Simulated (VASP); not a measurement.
# LiNbO3 (P1) in VASP: single point with LDA

Aim: the single point of LiNbO3 with LDA.

All numbers are computed with VASP 6.6.1; they aren't measurements. Logs are shortened: lines on timing, memory, paths and dates and some standing lists are left out, and cuts for length are marked.

## 1. The cell of the first run

The typed cell holds 10 atoms: a = 5.493 Å, b = 5.493 Å, c = 5.493 Å, α = 55.86°, β = 55.86°, γ = 55.86°.

## 2. Single point, LDA (atom 5 (O) moved -0.160 Å along Cartesian [0 1 0])

File INCAR:

```
  PREC = Accurate
  ENCUT = 520
  EDIFF = 1E-6
  ISMEAR = 0
  SIGMA = 0.05
  LREAL = F
  LASPH = T
  NELM = 100
  ALGO = Normal
  ISIF = 2
  LWAVE = F
  LCHARG = F
  NBANDS = 45
```

File KPOINTS:

```
Automatic mesh
0
Gamma
  6 6 6
```

File POSCAR:

```
LiNbO3
1.0
    2.5728411514      1.4854305313      4.6197926500
   -2.5728411514      1.4854305313      4.6197926500
    0.0000000000     -2.9708610626      4.6197926500
Li Nb O
2 2 6
Direct
    0.3567148649      0.3567148649      0.3567148649
    0.6432851351      0.6432851351      0.6432851351
    0.1441165908      0.1441165908      0.1441165908
    0.8558834092      0.8558834092      0.8558834092
    0.5422635912      0.9384515711      0.2559184087
    0.2200141155      0.5602157378      0.9564037177
    0.9564037177      0.2200141155      0.5602157378
    0.4397842622      0.0435962823      0.7799858845
    0.7799858845      0.4397842622      0.0435962823
    0.0435962823      0.7799858845      0.4397842622
```

Potentials or basis: VASP PAW LDA potentials, release 64 (Li_sv, Nb_sv, O).

Launch:

```
$ cat potpaw_LDA.64/Li_sv/POTCAR potpaw_LDA.64/Nb_sv/POTCAR potpaw_LDA.64/O/POTCAR > POTCAR
$ mpirun -np 1 vasp_std > vasp.out
```

OUTCAR:

```text
PREC = Accurate
   ENCUT = 520
   EDIFF = 1E-6
   ISMEAR = 0
   LREAL = F
   LASPH = T
   NELM = 100
   ISIF = 2

 ion  position               nearest neighbor table
   1  0.357  0.357  0.357-   9 2.10   8 2.10  10 2.10   5 2.19   7 2.19   6 2.19
   2  0.643  0.643  0.643-   5 1.98   6 2.10   7 2.10  10 2.19   9 2.19   8 2.19
   3  0.144  0.144  0.144-  10 1.88   8 1.88   9 1.88   5 2.10   7 2.10   6 2.10   4 3.04   4 3.04
                             4 3.04
   4  0.856  0.856  0.856-   7 1.88   6 1.88   5 2.00  10 2.10   9 2.10   8 2.10   3 3.04   3 3.04
                             3 3.04
   5  0.542  0.938  0.256-   2 1.98   4 2.00   3 2.10   1 2.19
   6  0.220  0.560  0.956-   4 1.88   2 2.10   3 2.10   1 2.19
   7  0.956  0.220  0.560-   4 1.88   2 2.10   3 2.10   1 2.19
   8  0.440  0.044  0.780-   3 1.88   1 2.10   4 2.10   2 2.19
   9  0.780  0.440  0.044-   3 1.88   1 2.10   4 2.10   2 2.19
  10  0.044  0.780  0.440-   3 1.88   1 2.10   4 2.10   2 2.19

  LATTYP: Found a trigonal (rhomboedric) cell.
 ALAT       =     5.4925858739
 COS(alpha) =     0.5611640167

  Lattice vectors:

 A1 = (   2.5728411514,   1.4854305313,   4.6197926500)
 A2 = (  -2.5728411514,   1.4854305313,   4.6197926500)
 A3 = (   0.0000000000,  -2.9708610626,   4.6197926500)

Analysis of symmetry for initial positions (statically):
=====================================================================
 Subroutine PRICEL returns:
 Original cell was already a primitive cell.

 Routine SETGRP: Setting up the symmetry group for a
 trigonal (rhombohedral) supercell.

 Subroutine GETGRP returns: Found  1 space group operations
 (whereof  1 operations were pure point group operations)
 out of a pool of 12 trial point group operations.

The static configuration has the point symmetry C_1 .

Analysis of symmetry for dynamics (positions and initial velocities):
=====================================================================
 Subroutine PRICEL returns:
 Original cell was already a primitive cell.

 Routine SETGRP: Setting up the symmetry group for a
 trigonal (rhombohedral) supercell.

 Subroutine GETGRP returns: Found  1 space group operations
 (whereof  1 operations were pure point group operations)
 out of a pool of 12 trial point group operations.

The dynamic configuration has the point symmetry C_1 .

 Subroutine INISYM returns: Found  1 space group operations
 (whereof  1 operations are pure point group operations),
 and found     1 'primitive' translations

----------------------------------------------------------------------------------------

                                     Primitive cell

  volume of cell :     105.9349

  direct lattice vectors                    reciprocal lattice vectors
     2.572841151  1.485430531  4.619792650     0.194337688  0.112200916  0.072153310
    -2.572841151  1.485430531  4.619792650    -0.194337688  0.112200916  0.072153310
     0.000000000 -2.970861063  4.619792650     0.000000000 -0.224401833  0.072153310

  length of vectors
     5.492585874  5.492585874  5.492585874     0.235716530  0.235716530  0.235716530

  position of ions in fractional coordinates (direct lattice)
     0.356714865  0.356714865  0.356714865
     0.643285135  0.643285135  0.643285135
     0.144116591  0.144116591  0.144116591
     0.855883409  0.855883409  0.855883409
     0.542263591  0.938451571  0.255918409
     0.220014115  0.560215738  0.956403718
     0.956403718  0.220014115  0.560215738
     0.439784262  0.043596282  0.779985885
     0.779985885  0.439784262  0.043596282
     0.043596282  0.779985885  0.439784262

  ion indices of the primitive-cell ions
   primitive index   ion index
                 1           1
                 2           2
                 3           3
                 4           4
                 5           5
                 6           6
                 7           7
                 8           8
                 9           9
                10          10

----------------------------------------------------------------------------------------

 KPOINTS: Automatic mesh

Automatic generation of k-mesh.
 Grid dimensions read from file:
 generate k-points for:    6    6    6

 Generating k-lattice:

  Cartesian coordinates                     Fractional coordinates (reciprocal lattice)
     0.032389615  0.018700153  0.012025552     0.166666667 -0.000000000  0.000000000
    -0.032389615  0.018700153  0.012025552    -0.000000000  0.166666667  0.000000000
     0.000000000 -0.037400305  0.012025552     0.000000000  0.000000000  0.166666667

  Length of vectors
     0.039286088  0.039286088  0.039286088

  Shift w.r.t. Gamma in fractional coordinates (k-lattice)
     0.000000000  0.000000000  0.000000000

 Subroutine IBZKPT returns following result:
 ===========================================

 Found    112 irreducible k-points:

 Following reciprocal coordinates:
            Coordinates               Weight
  0.000000  0.000000  0.000000      1.000000
  0.166667 -0.000000  0.000000      2.000000
 -0.000000  0.166667  0.000000      2.000000
  0.000000  0.000000  0.166667      2.000000
  0.333333  0.000000  0.000000      2.000000
  0.000000  0.333333  0.000000      2.000000
[... 16 lines left out ...]
 -0.166667  0.500000  0.000000      2.000000
  0.166667  0.000000  0.500000      2.000000
 [... further k-points ...]
   k-points           NKPTS =    112   k-points in BZ     NKDIM =    112   number of bands    NBANDS=     45
   number of dos      NEDOS =    301   number of ions     NIONS =     10
   total plane-waves  NPLWV =  74088
   dimension x,y,z NGX =    42 NGY =   42 NGZ =   42
   dimension x,y,z NGXF=    84 NGYF=   84 NGZF=   84
   ions per type =               2   2   6
   NGX,Y,Z   is equivalent  to a cutoff of  12.71, 12.71, 12.71 a.u.
   NGXF,Y,Z  is equivalent  to a cutoff of  25.42, 25.42, 25.42 a.u.
 SYSTEM =  unknown system
   PREC   = accura    normal or accurate (medium, high low for compatibility)
   ISTART =      0    job   : 0-new  1-cont  2-samecut
   ICHARG =      2    charge: 1-file 2-atom 10-const
   ISPIN  =      1    spin polarized calculation?
   LNONCOLLINEAR =      F non collinear calculations
   LSORBIT =      F    spin-orbit coupling
   LASPH  =      T    aspherical Exc in radial PAW
   ENCUT  =  520.0 eV  38.22 Ry    6.18 a.u.  10.21 10.21 10.21*2*pi/ulx,y,z
   NELM   =    100;   NELMIN=  2; NELMDL= -5     # of ELM steps
   EDIFF  = 0.1E-05   stopping-criterion for ELM
   LREAL  =      F    real-space projection
   EDIFFG = 0.1E-04   stopping-criterion for IOM
   NSW    =      0    number of steps for IOM
   IBRION =     -1    ionic relax: 0-MD 1-quasi-New 2-CG
   NFREE  =      0    steps in history (QN), initial steepest desc. (CG)
   ISIF   =      2    stress and relaxation
   ISYM   =      2    0-nonsym 1-usesym 2-fastsym
   POTIM  = 0.5000    time-step for ionic-motion
   TEBEG  =    0.0;   TEEND  =   0.0 temperature during run
   PSTRESS=    0.0 pullay stress
   NELECT =      68.0000    total number of electrons
   NUPDOWN=      -1.0000    fix difference up-down
   EMIN   =  10.00;   EMAX   =-10.00  energy-range for DOS
   EFERMI =   0.00;   METHOD = LEGACY
   ISMEAR =     0;   SIGMA  =   0.05  broadening in eV -4-tet -1-fermi 0-gaus
   EFERMI_NEDOS =   21; number of points for ismear=-14 and -15
   IALGO  =     38    algorithm
   IMIX   =      4    mixing-type and parameters
     AMIX     =   0.40;   BMIX     =  1.00
     AMIX_MAG =   1.60;   BMIX_MAG =  1.00
  volume/ion in A,a.u.               =      10.59        71.49
  Fermi-wavevector in a.u.,A,eV,Ry     =   1.412206  2.668683 27.134458  1.994326
  Thomas-Fermi vector in A             =   2.533979
   LORBIT       =      0    0 simple, 1 ext, 2 COOP (PROOUT), +10 PAW based schemes
   GGA     = CA    functional components
   LHFCALC =     F    Hartree Fock is set to
   AEXX    =    0.0000 exact exchange contribution
   IVDW    =     0    specifies the selected vdW correction
   LEPSILON=     F    determine dielectric tensor
   LRPA    =     F    only Hartree local field effects (RPA)
 non-spin polarized calculation
 Gauss-broadening in eV      SIGMA  =   0.05
  energy-cutoff  :      520.00
  volume of cell :      105.93
 maximum number of plane-waves:      2892
 NGX is ok and might be reduce to    42
   NGX = 21   NGY = 21   NGZ = 21

 number of electron      67.9999995 magnetization

 Free energy of the ion-electron system (eV)
  ---------------------------------------------------
  ext. energy  EPLUGINS =         0.00000000
  ---------------------------------------------------
  free energy    TOTEN  =       -87.01294296 eV

  energy without entropy =      -87.01294296  energy(sigma->0) =      -87.01294296

 E-fermi :   3.4971     XC(G=0): -11.3178

 val. band max:        3.2407511857   @ k =  -0.3333  -0.3333   0.1667
 cond. band min:       6.8981092558   @ k =  -0.1667   0.5000   0.0000
 fundamental gap:      3.6573580701
 Fermi energy:         3.4970820100

 k-point     1 :       0.0000    0.0000    0.0000
  band No.  band energies     occupation
      1     -50.5763      2.00000
      2     -50.3719      2.00000
      3     -37.9905      2.00000
      4     -37.8214      2.00000
      5     -27.2799      2.00000
      6     -27.1992      2.00000
[... 37 lines left out ...]
     44      11.9633      0.00000
     45      12.0837      0.00000

 k-point     2 :       0.1667   -0.0000    0.0000
  band No.  band energies     occupation
      1     -50.5736      2.00000
      2     -50.3747      2.00000
      3     -37.9904      2.00000
      4     -37.8215      2.00000
      5     -27.2908      2.00000
      6     -27.1866      2.00000
[... 1048 lines left out ...]
 k-point    24 :       0.1667    0.0000    0.5000
  band No.  band energies     occupation
      1     -50.5645      2.00000
      2     -50.3840      2.00000
      3     -37.9903      2.00000
      4     -37.8217      2.00000
      5     -27.3062      2.00000
      6     -27.1150      2.00000
[... 37 lines left out ...]
     44      12.0607      0.00000
     45      12.9034      0.00000

 [... further k-points ...]

------------------------ aborting loop because EDIFF is reached ----------------------------------------

  FORCE on cell =-STRESS in cart. coord.  units (eV):
  Direction    XX          YY          ZZ          XY          YZ          ZX
  --------------------------------------------------------------------------------------
  -------------------------------------------------------------------------------------
  Total       -0.8304095     -2.3699917     -1.2625557     -0.5900771      1.5094207      0.4748381
  in kB      -12.5592545    -35.8441553    -19.0951065     -8.9244254     22.8287335      7.1815316
  external PRESSURE =     -22.4995054 kB  Pullay stress =       0.0000000 kB

 VOLUME and BASIS-vectors are now :
 -----------------------------------------------------------------------------
  energy-cutoff  :      520.00
  volume of cell :      105.93
      direct lattice vectors                 reciprocal lattice vectors
     2.572841151  1.485430531  4.619792650     0.194337688  0.112200916  0.072153310
    -2.572841151  1.485430531  4.619792650    -0.194337688  0.112200916  0.072153310
     0.000000000 -2.970861063  4.619792650     0.000000000 -0.224401833  0.072153310

 POSITION                                       TOTAL-FORCE (eV/Angst)
 -----------------------------------------------------------------------------------
      0.00000      0.00000      4.94385         0.060849     -0.025129     -0.020300
      0.00000      0.00000      8.91553        -0.022039     -0.002345     -0.017582
      0.00000      0.00000      1.99737         0.389496     -0.209266      0.255916
      0.00000      0.00000     11.86201        -0.627891     -0.950587      0.409417
     -1.01933      1.43920      8.02289         0.639786      2.011881     -0.847453
     -0.87528     -1.68237      8.02289        -0.106498     -0.032431     -0.013785
      1.89461      0.08316      8.02289        -0.148603     -0.442491     -0.050225
      1.01933     -1.59920      5.83649         0.074859     -0.035631      0.294363
      0.87528      1.68237      5.83649        -0.160642      0.054641     -0.052111
     -1.89461     -0.08316      5.83649        -0.099317     -0.368642      0.041760
 -----------------------------------------------------------------------------------
    total drift:                                0.000067      0.000676      0.001031

  FREE ENERGIE OF THE ION-ELECTRON SYSTEM (eV)
  ---------------------------------------------------
  free  energy   TOTEN  =       -87.0129429609 eV

  energy  without entropy=      -87.0129429609  energy(sigma->0) =      -87.01294296
```

It took 12 min on 1 thread of Intel Xeon Platinum 8259CL at 2.50GHz (Skylake/Cascade Lake), shared host; peak memory 0.51 GiB.

Results:

| Item | Value |
| --- | --- |
| Free energy | -87.0129 eV |
| Largest force | 2.275 eV/Å |
| Band gap on the k mesh | 3.66 eV (least direct gap 3.71 eV) |

Forces on the atoms (eV/Å):
```
Li   0.061 -0.025 -0.020
Li  -0.022 -0.002 -0.018
Nb   0.389 -0.209  0.256
Nb  -0.628 -0.951  0.409
O    0.640  2.012 -0.847
O   -0.106 -0.032 -0.014
O   -0.149 -0.442 -0.050
O    0.075 -0.036  0.294
O   -0.161  0.055 -0.052
O   -0.099 -0.369  0.042
```

Caveat: the cell differs from its parent crystal (atom 5 (O) moved -0.160 Å along Cartesian [0 1 0]); the cutoff is under 1.25 times the usual one of these potentials, so pressure, stress and relaxed cells hold a basis-set (Pulay) error; forces of over 1 eV/Å act on the atoms, so gaps and moduli don't describe the material at rest. A k mesh can miss the band edges.
